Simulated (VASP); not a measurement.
# SBr: vacancies and antisites compared, part 18 of 23

Wanted: a map of the native defects of SBr, all in one supercell and at one level. The start is a cell from a database of measured crystal structures.

VASP 6.6.1, plane waves and PAW; the level of theory is named at each step.

So far. Step 24 (Going on with the relaxation, 32 atoms, charge 2 …): Levels at the Fermi energy are partly filled: the carrier is shared among close levels or spread over a band.

### Step 25. One level near or in the gap, spin collinear, charge 2

Level of this step: PBEsol, spin-polarised, with small moments to start from; plane waves and PAW (Br, S) (VASP).

File INCAR:

```
SYSTEM = S15Br17
PREC = Normal
ENCUT = 300
EDIFF = 1E-05
NELM = 120
ISMEAR = 0
SIGMA = 0.05
LREAL = Auto
ALGO = Fast
GGA = PS
NELECT = 207
ISPIN = 2
MAGMOM = 0.6 0 0 0 0 0 0 0 0 0 0 0 0 0 0 0 0.6 0 0 0 0.6 0 0.6 0 0 0 0 0 0 0 0 0
LWAVE = .FALSE.
LCHARG = .FALSE.
ISYM = 0
ISTART = 1
LPARD = .TRUE.
IBAND = 105
KPUSE = 1
LSEPB = .FALSE.
LSEPK = .FALSE.
NBANDS = 125
```

File POSCAR:

```
S15Br17
1.0
   13.7953304268      0.0000000000      0.0000000000
    0.0000000000      6.5588455060      4.9647445428
    0.0000000000     -6.5588455060      4.9647445428
Br S
17 15
Direct
    0.6849618370      0.1845830360      0.2400033209
    0.6640417442      0.2173206725      0.7552766001
    0.6683764091      0.7069479195      0.2687816745
    0.6682962269      0.7229894817      0.7806207708
    0.3345871350      0.2910104634      0.2123908941
    0.3299030837      0.2751078141      0.7259138268
    0.3346216030      0.7418799420      0.2098261841
    0.3272586360      0.7744056152      0.7239339533
    0.8342434793      0.4824924751      0.0268673401
    0.8315979611      0.4790913169      0.5388871902
    0.8205729193      0.0072038755      0.0666622598
    0.8342567479      0.9620612413      0.5163406862
    0.1687753177      0.0225709908      0.4810142079
    0.1671996991      0.0384836088      0.9852936308
    0.1649981174      0.5399132243      0.4815643911
    0.1657643028      0.5246329071      0.9615981207
    0.5517421862      0.3493904861      0.4421253095
    0.5484902050      0.3436288292      0.9466888533
    0.5471875019      0.8230761649      0.4523016442
    0.5422188421      0.8328036939      0.9513138514
    0.4460197537      0.4809684831      0.3167239960
    0.4525430474      0.4550145973      0.8421487544
    0.4505195225      0.9314804005      0.3465598192
    0.4527311981      0.9476447761      0.8360899925
    0.9619305894      0.1188452719      0.2415692847
    0.9493262426      0.0992542057      0.7002425049
    0.9572489108      0.5912048166      0.2076736067
    0.9528999819      0.6045339620      0.7167127922
    0.0517542822      0.2225834751      0.1222415339
    0.0455354683      0.2034264649      0.5886679201
    0.0501969330      0.7073931853      0.1022165988
    0.0423604852      0.7175978330      0.6022077370
```

File KPOINTS:

```
Automatic mesh
0
Gamma
1 2 2
0 0 0
```

The projector-augmented-wave data sets are Br and S (PBE family, release 64).

The run starts from files that an earlier step left in the folder.

The run is started by

```sh
mpirun -np 8 vasp_std
```

Log:

```text
[banner, memory and clock lines left out]
 LDA part: xc-table for (Slater+PW92), standard interpolation
|                                                                             |
|           W    W    AA    RRRRR   N    N  II  N    N   GGGG   !!!           |
|           W    W   A  A   R    R  NN   N  II  NN   N  G    G  !!!           |
|           W    W  A    A  R    R  N N  N  II  N N  N  G       !!!           |
|           W WW W  AAAAAA  RRRRR   N  N N  II  N  N N  G  GGG   !            |
|           WW  WW  A    A  R   R   N   NN  II  N   NN  G    G                |
|           W    W  A    A  R    R  N    N  II  N    N   GGGG   !!!           |
|                                                                             |
|     The number of bands has been changed from the values supplied in        |
|     The orbitals not found in the WAVECAR file will be initialized with     |
|     random numbers, which is usually adequate. For correlated               |
|     calculations, however, you should redo the groundstate calculation.     |
|     I found NBANDS = 125. Now, NBANDS = 128.                                |
|                                                                             |

 found WAVECAR, reading the header
  number of bands has changed, file:   125 present:   128
  trying to continue reading WAVECAR, but it might fail
 POSCAR, INCAR and KPOINTS ok, starting setup
 FFT: planning ... GRIDC
 FFT: planning ... GRID_SOFT
 FFT: planning ... GRID
 reading WAVECAR
 random initialization beyond band          125
 the WAVECAR file was read successfully
Calculating partial charge density.
NBMOD not found, set to   1
Use   1 KPOINTS:           1

[... 5 parts as in an earlier step ...]
```

The job ended after 2.6 s (8 MPI ranks of Intel Xeon 6975P-C (Granite Rapids), shared host; 16 s of CPU time).

From OUTCAR (step 25):

```text
NELECT = 207

 ion  position               nearest neighbor table
   1  0.685  0.185  0.240-  11 2.56  17 2.60
   2  0.664  0.217  0.755-  18 2.28
   3  0.668  0.707  0.269-  19 2.28
   4  0.668  0.723  0.781-  20 2.26
   5  0.335  0.291  0.212-  21 2.19
   6  0.330  0.275  0.726-  22 2.28
   7  0.335  0.742  0.210-  23 2.30
   8  0.327  0.774  0.724-  24 2.27
   9  0.834  0.482  0.027-  27 2.27
  10  0.832  0.479  0.539-  28 2.28
  11  0.821  0.007  0.067-  25 2.45   1 2.56
  12  0.834  0.962  0.516-  26 2.27
  13  0.169  0.023  0.481-  30 2.27
  14  0.167  0.038  0.985-  29 2.27
  15  0.165  0.540  0.482-  32 2.28
  16  0.166  0.525  0.962-  31 2.28
  17  0.552  0.349  0.442-  21 2.23   1 2.60
  18  0.548  0.344  0.947-  22 1.94   2 2.28
  19  0.547  0.823  0.452-  23 1.94   3 2.28
  20  0.542  0.833  0.951-  24 1.95   4 2.26
  21  0.446  0.481  0.317-   5 2.19  17 2.23
  22  0.453  0.455  0.842-  18 1.94   6 2.28
  23  0.451  0.931  0.347-  19 1.94   7 2.30
  24  0.453  0.948  0.836-  20 1.95   8 2.27
  25  0.962  0.119  0.242-  29 1.92  11 2.45
[...]
31  0.050  0.707  0.102-  27 1.94  16 2.28
  32  0.042  0.718  0.602-  28 1.94  15 2.28

[... 5 parts as in an earlier step ...]

[... 1 further part left out ...]
```

Partial charge density in the bc plane at fractional x = 0.546, through the centre, with atoms of Br and S within 0.45 Å of it. It is the smooth field of the valence electrons, not physical close to the nuclei.

Values in Å⁻³, 12 rows by 16 columns, each cell a mean:
```
0.00 0.00 0.00 0.00 0.01 0.01 0.00 0.00 0.00 0.00 0.00 0.00 0.00 0.00 0.00 0.00
0.00 0.00 0.00 0.00 0.01 0.01 0.00 0.00 0.00 0.00 0.00 0.00 0.00 0.00 0.00 0.00
0.00 0.00 0.00 0.00 0.00 0.00 0.00 0.00 0.00 0.00 0.00 0.00 0.00 0.00 0.00 0.00
0.00 0.00 0.00 0.00 0.00 0.00 0.00 0.00 0.00 0.00 0.00 0.00 0.00 0.00 0.00 0.00
0.00 0.00 0.00 0.00 0.00 0.02 0.03 0.02 0.01 0.00 0.00 0.00 0.00 0.00 0.00 0.00
0.00 0.00 0.00 0.00 0.01 0.05 0.08 0.03 0.01 0.00 0.00 0.00 0.00 0.00 0.00 0.00
0.00 0.00 0.00 0.01 0.02 0.00 0.01 0.01 0.00 0.00 0.00 0.00 0.00 0.00 0.00 0.00
0.00 0.00 0.00 0.02 0.10 0.14 0.07 0.01 0.00 0.00 0.00 0.00 0.00 0.00 0.00 0.00
0.00 0.00 0.00 0.00 0.02 0.02 0.01 0.00 0.00 0.00 0.00 0.00 0.00 0.00 0.00 0.00
0.00 0.00 0.00 0.00 0.00 0.00 0.00 0.00 0.00 0.00 0.00 0.00 0.00 0.00 0.00 0.00
0.00 0.00 0.00 0.00 0.00 0.00 0.00 0.00 0.00 0.00 0.00 0.00 0.00 0.00 0.00 0.00
0.00 0.00 0.00 0.00 0.00 0.00 0.00 0.00 0.00 0.00 0.00 0.00 0.00 0.00 0.00 0.00
```
Columns run along b (8.2 Å), rows up along c (8.2 Å). Atoms in or near the plane, at fractional coordinates: Br at (0.35, 0.44), S at (0.34, 0.95), S at (0.82, 0.45), S at (0.83, 0.95).

### Step 26. Energies of this defect, 32 atoms, defect substitution, element S

This step: point defect, PBEsol; plane waves and PAW (VASP 6.6.1).

This step runs nothing: it gathers the runs above.

E_f is E(defect cell) less E(perfect cell), corrected for the atoms exchanged with their references. For charge q, q times the Fermi level (the perfect cell's valence-band top plus E_F) and an image-charge term are added.

References, in eV an atom: Br -1.616 (Br2 molecule) and S -4.351 (S8 molecule). They were run at the supercell's cutoff and functional, without U, and count both elements from their own phases.

Atoms lie up to 0.64 Å apart between the charge states, so they relaxed to different structures, or to copies of one under the host's symmetry, and each may be only a local minimum.

By charge state:

| charge | formation energy, Fermi level at the valence-band top (eV) | of which image charge (eV) | shift of the far core potentials (eV) | moment (μB) | largest move from the displaced start (Å) |
| --- | --- | --- | --- | --- | --- |
| 0 | 0.859 | 0.000 | 0.042 | 1.00 | 0.45 |
| +2 | 0.504 | 0.710 | -0.060 | 0.00 | 0.44 |

The image-charge term is the point-charge Madelung energy over a dielectric constant of 7.57 (electrons and ions), scaled by 1 − (1 − 1/ε)/3. The potential shift aligns the single-particle levels and is not added to the energies; levels within 0.4 eV of an edge, or in cells whose shift exceeds 0.2 eV, are left out, since at this cell size they may be band states; some may be the defect's own.

Levels between neighbouring charges run, above the valence-band top: (+2/0) at 0.18 eV. The gap of the perfect cell on its mesh is 1.90 eV; a level outside it means that one of its two charges is never the lower one for a Fermi level in the gap. Charges between those run are missing, so a level across them need not be a real transition.

### Step 27. The defect cell, 32 atoms, defect S on the Br site

This step: PBEsol, spin-polarised, with small moments to start from; plane waves and PAW (S, Br) (VASP 6.6.1).

System of this step: S17Br15. The cell holds 32 atoms: 17 S and 15 Br. Its edges and angles: a = 13.795 Å, b = 8.226 Å, c = 8.226 Å, α = 105.8°, β = 90.0°, γ = 90.0°. It derives from SBr. Nearest the centre at fractional (0.666, 0.218, 0.277): S1 at 0.02 Å, S2 at 2.25 Å, Br26 at 3.39 Å, Br27 at 3.39 Å, S6 at 3.49 Å, S3 at 3.50 Å, S8 at 3.76 Å, S5 at 3.82 Å.

File INCAR:

```
SYSTEM = S17Br15
PREC = Normal
ENCUT = 300
EDIFF = 1E-05
NELM = 120
ISMEAR = 0
SIGMA = 0.05
LREAL = Auto
ALGO = Fast
GGA = PS
ISPIN = 2
MAGMOM = 0.6 0.6 0 0 0 0 0 0 0 0 0 0 0 0 0 0 0 0 0 0 0 0 0 0 0 0.6 0.6 0 0 0 0 0
LORBIT = 11
LWAVE = True
LCHARG = .TRUE.
NCORE = 8
IBRION = 2
NSW = 50
ISIF = 2
EDIFFG = -0.03
POTIM = 0.4
MAXMIX = 40
ISYM = 0
```

File POSCAR:

```
S17Br15
1.0
   13.7953304268      0.0000000000      0.0000000000
    0.0000000000      6.5588455060      4.9647445428
    0.0000000000     -6.5588455060      4.9647445428
S Br
17 15
Direct
    0.6664305200      0.2191813800      0.2791171300
    0.5498974800      0.3511057600      0.4561250600
    0.5459795500      0.3470183800      0.9580529300
    0.5459795500      0.8470183800      0.4580529300
    0.5459795500      0.8470183800      0.9580529300
    0.4540204500      0.4580529300      0.3470183800
    0.4540204500      0.4580529300      0.8470183800
    0.4540204500      0.9580529300      0.3470183800
    0.4540204500      0.9580529300      0.8470183800
    0.9540204500      0.0970183800      0.2080529300
    0.9540204500      0.0970183800      0.7080529300
    0.9540204500      0.5970183800      0.2080529300
    0.9540204500      0.5970183800      0.7080529300
    0.0459795500      0.2080529300      0.0970183800
    0.0459795500      0.2080529300      0.5970183800
    0.0459795500      0.7080529300      0.0970183800
    0.0459795500      0.7080529300      0.5970183800
    0.6661571000      0.2175485900      0.7768801000
    0.6661571000      0.7175485900      0.2768801000
    0.6661571000      0.7175485900      0.7768801000
    0.3338429000      0.2768801000      0.2175485900
    0.3338429000      0.2768801000      0.7175485900
    0.3338429000      0.7768801000      0.2175485900
    0.3338429000      0.7768801000      0.7175485900
    0.8338429000      0.4675485900      0.0268801000
    0.8338429000      0.4675485900      0.5268801000
    0.8338429000      0.9675485900      0.0268801000
    0.8338429000      0.9675485900      0.5268801000
    0.1661571000      0.0268801000      0.4675485900
    0.1661571000      0.0268801000      0.9675485900
    0.1661571000      0.5268801000      0.4675485900
    0.1661571000      0.5268801000      0.9675485900
```

KPOINTS is that of step 25.

The projector-augmented-wave data sets are S and Br (PBE family, release 64).

The run is started by

```sh
mpirun -np 8 vasp_std
```

Log:

```text
[banner, memory and clock lines left out]
running    8 mpi-ranks, on    1 nodes
[...]
[... a notice as in an earlier step ...]

 [... a notice as in an earlier step ...]

 LDA part: xc-table for (Slater+PW92), standard interpolation
 POSCAR, INCAR and KPOINTS ok, starting setup
[...]
entering main loop
       N       E                     dE             d eps       ncg     rms          rms(c)
DAV:   1     0.112844982616E+04    0.11284E+04   -0.64412E+04  2000   0.907E+02
DAV:   2     0.297043129424E+01   -0.11255E+04   -0.10912E+04  2552   0.214E+02
DAV:   3    -0.100743848188E+03   -0.10371E+03   -0.10165E+03  2264   0.737E+01
DAV:   4    -0.103387470975E+03   -0.26436E+01   -0.26171E+01  2459   0.127E+01
[...]
RMM:  16    -0.101529665972E+03   -0.11980E-04   -0.75041E-05  1453   0.143E-02    0.134E-02
RMM:  17    -0.101529676314E+03   -0.10342E-04   -0.19424E-05  1221   0.813E-03    0.621E-03
RMM:  18    -0.101529678015E+03   -0.17004E-05   -0.54780E-06  1053   0.447E-03
   1 F= -.10152968E+03 E0= -.10152968E+03  d E =-.101530E+03  mag=     1.0012
[... from here on, the cycles between the ionic steps are left out ...]
   2 F= -.10188338E+03 E0= -.10188338E+03  d E =-.353702E+00  mag=     0.9985
   5 F= -.10198340E+03 E0= -.10198340E+03  d E =-.453726E+00  mag=     0.9997
   9 F= -.10199916E+03 E0= -.10199916E+03  d E =-.700767E-02  mag=     1.0028
  13 F= -.10202187E+03 E0= -.10202187E+03  d E =-.766752E-02  mag=     0.9997
  17 F= -.10202523E+03 E0= -.10202523E+03  d E =-.304194E-02  mag=     1.0013
  21 F= -.10203189E+03 E0= -.10203189E+03  d E =-.252015E-02  mag=     0.9994
  25 F= -.10205422E+03 E0= -.10205422E+03  d E =-.101050E-01  mag=     0.9994
  29 F= -.10206699E+03 E0= -.10206699E+03  d E =-.867745E-02  mag=     1.0003
  33 F= -.10207614E+03 E0= -.10207614E+03  d E =-.610637E-02  mag=     1.0001
  37 F= -.10207891E+03 E0= -.10207891E+03  d E =-.277791E-02  mag=     1.0000
  41 F= -.10208095E+03 E0= -.10208095E+03  d E =-.620799E-03  mag=     0.9996
  45 F= -.10208360E+03 E0= -.10208360E+03  d E =-.143369E-02  mag=     1.0003
  49 F= -.10208573E+03 E0= -.10208573E+03  d E =-.102741E-02  mag=     0.9998
  50 F= -.10208572E+03 E0= -.10208572E+03  d E =-.101658E-02  mag=     0.9997
[...]
opt :   1.9742  next Energy=  -102.085749 (dE=-0.104E-02)
 writing wavefunctions
```

Wall time 4.8 min (8 MPI ranks); peak memory 1.3 GiB.

OUTCAR, selected parts (step 27):

```text
 spin component 1
 k-point     1 :       0.0000    0.0000    0.0000
  band No.  band energies     occupation
    ...
    100       0.7928      1.00000
    101       0.8022      1.00000
    102       0.8540      1.00000
    103       0.9745      1.00000
    104       1.2680      1.00000
    105       2.8031      0.00000
    106       2.8717      0.00000
    107       2.9800      0.00000
    108       3.1072      0.00000
    109       3.1325      0.00000
    ...

 k-point     2 :       0.0000    0.5000    0.0000
  band No.  band energies     occupation
    ...
    100       0.8173      1.00000
    101       0.8302      1.00000
    102       0.8873      1.00000
    103       0.9199      1.00000
    104       1.2905      1.00000
    105       2.9148      0.00000
    106       3.0011      0.00000
    107       3.0920      0.00000
    108       3.3036      0.00000
    109       3.3629      0.00000
    ...

  Total       -1.4720139     -1.0183857     -1.6061990     -0.0450744      0.2135762     -0.5087352
  in kB       -2.6250409     -1.8160863     -2.8643331     -0.0803812      0.3808702     -0.9072270
  external PRESSURE =      -2.4351534 kB  Pullay stress =       0.0000000 kB

 POSITION                                       TOTAL-FORCE (eV/Angst)
 -----------------------------------------------------------------------------------
      9.24837     -0.11809      2.93328         0.021332     -0.025328      0.002990
      7.60142     -0.76661      3.77185        -0.005627     -0.013239     -0.023812
      7.56945     -4.06329      6.54565        -0.014210      0.003699      0.003607
      7.52558      2.54656      6.47416         0.008991      0.009053      0.004408
      7.58623     -0.73024      8.97884        -0.002063     -0.002844      0.000633
      6.23014      0.78048      3.92214         0.002734      0.032740      0.048514
      6.31587     -2.59314      6.54714         0.020172     -0.000737     -0.008003
      6.23515      3.98734      6.44819        -0.005771      0.003992      0.015425
      6.32572      0.73628      8.99551         0.001039      0.002116     -0.000279
     13.14098     -0.73207      1.49734         0.002951     -0.003447     -0.002644
     13.15722     -3.99924      3.99317        -0.003794      0.001097     -0.001465
     13.13838      2.53256      3.98075         0.005257      0.001487     -0.009816
     13.08383     -0.72651      6.40611         0.019986     -0.010962      0.012826
      0.60382      0.73352      1.52162        -0.000586     -0.001183     -0.004620
[...]
-----------------------------------------------------------------------------------
    total drift:                               -0.032060     -0.001433      0.022681

  FREE ENERGIE OF THE ION-ELECTRON SYSTEM (eV)
  ---------------------------------------------------
  free  energy   TOTEN  =      -102.0857232586 eV

  energy  without entropy=     -102.0857232585  energy(sigma->0) =     -102.08572326

 magnetization (x)
# of ion       s       p       d       tot
------------------------------------------
    1        0.006   0.281   0.000   0.287
    2        0.003   0.130   0.000   0.134
    3        0.000   0.001   0.000   0.001
    4        0.000   0.003   0.000   0.003
    5        0.000   0.001   0.000   0.001
    6        0.003   0.019   0.000   0.023
    7        0.000   0.002   0.000   0.002
    8        0.002   0.000   0.000   0.002
    9        0.000   0.001   0.000   0.001
   10        0.000  -0.000   0.000  -0.000
   11        0.000   0.000   0.000   0.000
   12        0.001  -0.000   0.000   0.001
   13       -0.000   0.029   0.000   0.029
[...]
--------------------------------------------------
tot          0.024   0.597   0.003   0.625

[... 5 parts as in an earlier step ...]

[... 12 further parts left out ...]
[key lines of the parts left out:]
E-fermi :   1.5471
```

Relaxation path (22 of 50):

| step | energy less that of the first step (eV) | largest force (eV/Å) |
| --- | --- | --- |
| 1 | 0.0000 | 2.4335 |
| 3 | -0.4471 | 0.6417 |
| 6 | -0.4535 | 0.3082 |
| 8 | -0.4625 | 0.3760 |
| 10 | -0.4711 | 0.2562 |
| 13 | -0.4922 | 0.1579 |
| 15 | -0.4925 | 0.1863 |
| 17 | -0.4956 | 0.1696 |
| 20 | -0.4997 | 0.2138 |
| 22 | -0.5084 | 0.1811 |
| 24 | -0.5174 | 0.2783 |
| 27 | -0.5286 | 0.2166 |
| 29 | -0.5373 | 0.1541 |
| 31 | -0.5404 | 0.2394 |
| 34 | -0.5485 | 0.0756 |
| 36 | -0.5492 | 0.0736 |
| 38 | -0.5499 | 0.0510 |
| 41 | -0.5513 | 0.0705 |
| 43 | -0.5525 | 0.0782 |
| 45 | -0.5539 | 0.0711 |
| 48 | -0.5558 | 0.0598 |
| 50 | -0.5560 | 0.0586 |

The atoms that moved most (Å):

| atom | dx | dy | dz | length |
| --- | --- | --- | --- | --- |
| S1 | 0.055 | 0.275 | 0.459 | 0.538 |
| S2 | 0.015 | -0.078 | -0.236 | 0.249 |
| Br26 | -0.144 | -0.034 | -0.110 | 0.184 |
| S13 | -0.077 | 0.002 | -0.073 | 0.106 |
| S6 | -0.033 | 0.052 | -0.075 | 0.097 |
| S7 | 0.053 | -0.042 | 0.068 | 0.095 |
| S3 | 0.037 | -0.056 | 0.066 | 0.094 |
| S17 | -0.065 | -0.012 | -0.046 | 0.081 |

Final coordinates:

```cif
data_structure
_symmetry_space_group_name_H-M 'P 1'
_symmetry_Int_Tables_number 1
_cell_length_a 13.7953
_cell_length_b 8.2260
_cell_length_c 8.2260
_cell_angle_alpha 105.752
_cell_angle_beta 90.000
_cell_angle_gamma 90.000
_cell_volume 898.43
loop_
_atom_site_label
_atom_site_type_symbol
_atom_site_fract_x
_atom_site_fract_y
_atom_site_fract_z
_atom_site_occupancy
S1 S 0.67040 0.28641 0.30441 1
S2 S 0.55101 0.32142 0.43830 1
S3 S 0.54870 0.34946 0.96897 1
S4 S 0.54552 0.84614 0.45788 1
S5 S 0.54991 0.84859 0.95993 1
S6 S 0.45161 0.45450 0.33550 1
S7 S 0.45783 0.46168 0.85705 1
S8 S 0.45198 0.95337 0.34543 1
S9 S 0.45854 0.96207 0.84981 1
S10 S 0.95257 0.09499 0.20661 1
S11 S 0.95374 0.09728 0.70703 1
S12 S 0.95238 0.59397 0.20784 1
S13 S 0.94843 0.58978 0.70054 1
S14 S 0.04377 0.20916 0.09732 1
S15 S 0.04502 0.20837 0.59447 1
S16 S 0.04336 0.70520 0.09515 1
S17 S 0.04125 0.70254 0.59332 1
Br18 Br 0.66823 0.21862 0.78473 1
Br19 Br 0.66814 0.72517 0.27874 1
Br20 Br 0.66719 0.71215 0.77552 1
Br21 Br 0.33432 0.27609 0.21228 1
Br22 Br 0.33872 0.28150 0.72017 1
Br23 Br 0.33308 0.77007 0.21528 1
Br24 Br 0.33749 0.78344 0.72239 1
Br25 Br 0.83321 0.45940 0.02659 1
Br26 Br 0.82343 0.45390 0.51847 1
Br27 Br 0.83595 0.95829 0.02294 1
Br28 Br 0.83451 0.96303 0.52629 1
Br29 Br 0.16599 0.02779 0.46707 1
Br30 Br 0.16826 0.03308 0.97233 1
Br31 Br 0.16475 0.52758 0.46751 1
Br32 Br 0.16491 0.52669 0.96643 1
```

The run used up its steps with a largest force of 0.06 eV/Å at its last finished step, so it is continued.

(Part 18 of 23 ends here.)

[Lines on the potential files, build, host, timing and source positions are cut from VASP's logs without a mark.]

[Logs are printed without paths, hosts, clocks, repeated set-up lines and the standing remarks that a program may print on its own settings, such as how far it seeks lower states.]

[Hosts, paths, dates, database ids (printed as entryN), source tags and the programs' standing remarks are cut or masked in the printed files.]

[In band tables of VASP the shares of atoms and orbitals are scaled to a sum of 1 inside the atoms' spheres.]

[Runs that stopped without an error message from VASP are left out.]
